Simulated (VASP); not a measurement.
# Settings for PtS₂: self-consistent run

PtS₂, P-3m1 (no. 164), 3 atoms in the cell. HSE06; PAW potentials Pt, S (PBE set). VASP 6.6.1.

Wanted: energy within 2 meV/atom; gap on the mesh within 0.03 eV.

POSCAR:
```
PtS2
1.0
    3.5432000000      0.0000000000      0.0000000000
   -1.7716000000      3.0685012107      0.0000000000
    0.0000000000      0.0000000000      5.0388000000
Pt S
1 2
Direct
    0.0000000000      0.0000000000      0.0000000000
    0.6666666667      0.3333333333      0.7730000000
    0.3333333333      0.6666666667      0.2270000000
```

## How exact exchange is summed

| How exact exchange is summed | Energy less reference (meV/atom) | Gap on the mesh (eV) |
|---|---|---|
| default | 0.0 | 1.547 |
| NKREDX = 2 | -30.9 | 1.597 |
| NKREDY = 2 | -38.1 | 1.621 |
| NKREDZ = 2 | -2.9 | 1.538 |
| EVENONLY = T | -1.8 | 1.573 |
| ODDONLY = T | 3.7 | 1.523 |
| LMAXFOCK = 2 | 28.9 | 1.555 |
| LMAXFOCK = 6 | 0.0 | 1.547 |

Chosen: default.

## The input

INCAR.step1:
```
SYSTEM = PtS2
  ALGO = Normal
  EDIFF = 1E-5
  ENCUT = 450
  GGA = PE
  ISIF = 2
  ISMEAR = 0
  LASPH = .TRUE.
  LCHARG = .FALSE.
  LREAL = .FALSE.
  LWAVE = .TRUE.
  NELM = 100
  PREC = Accurate
  SIGMA = 0.02
```

INCAR.step2, as INCAR.step1 but for:
```
- EDIFF = 1E-5
- LWAVE = .TRUE.
+ EDIFF = 1E-7
+ HFSCREEN = 0.2
+ ISTART = 1
+ LHFCALC = .TRUE.
+ LWAVE = .FALSE.
+ PRECFOCK = Fast
```

KPOINTS:
```
k-points
0
Gamma
  4 4 4
```

Commands (each step's output is kept before the next begins):
```
cat potpaw_PBE.64/Pt/POTCAR potpaw_PBE.64/S/POTCAR > POTCAR
cp INCAR.step1 INCAR
mpirun -np 1 vasp_std > vasp.out
cp INCAR.step2 INCAR
mpirun -np 1 vasp_std > vasp.out
```

The chosen input took VASP 6.6.1 765 s on 1 core (AMD EPYC 7571), a shared host.

## An input that fails: NKRED = 2 on an odd mesh

VASP's message: internal error in FOCK_FCC: number of k-points incorrect 1 27 2 2 2 If you are not a developer, you should not encounter this problem. Please submit a bug report.

k mesh: 4 × 4 × 4 becomes 3 × 3 × 3.

Changes against the starting input:
```
(all steps)
+ NKRED = 2
(KPOINTS)
-k-points
+Automatic mesh
-  4 4 4
+  3 3 3
+  0 0 0
```
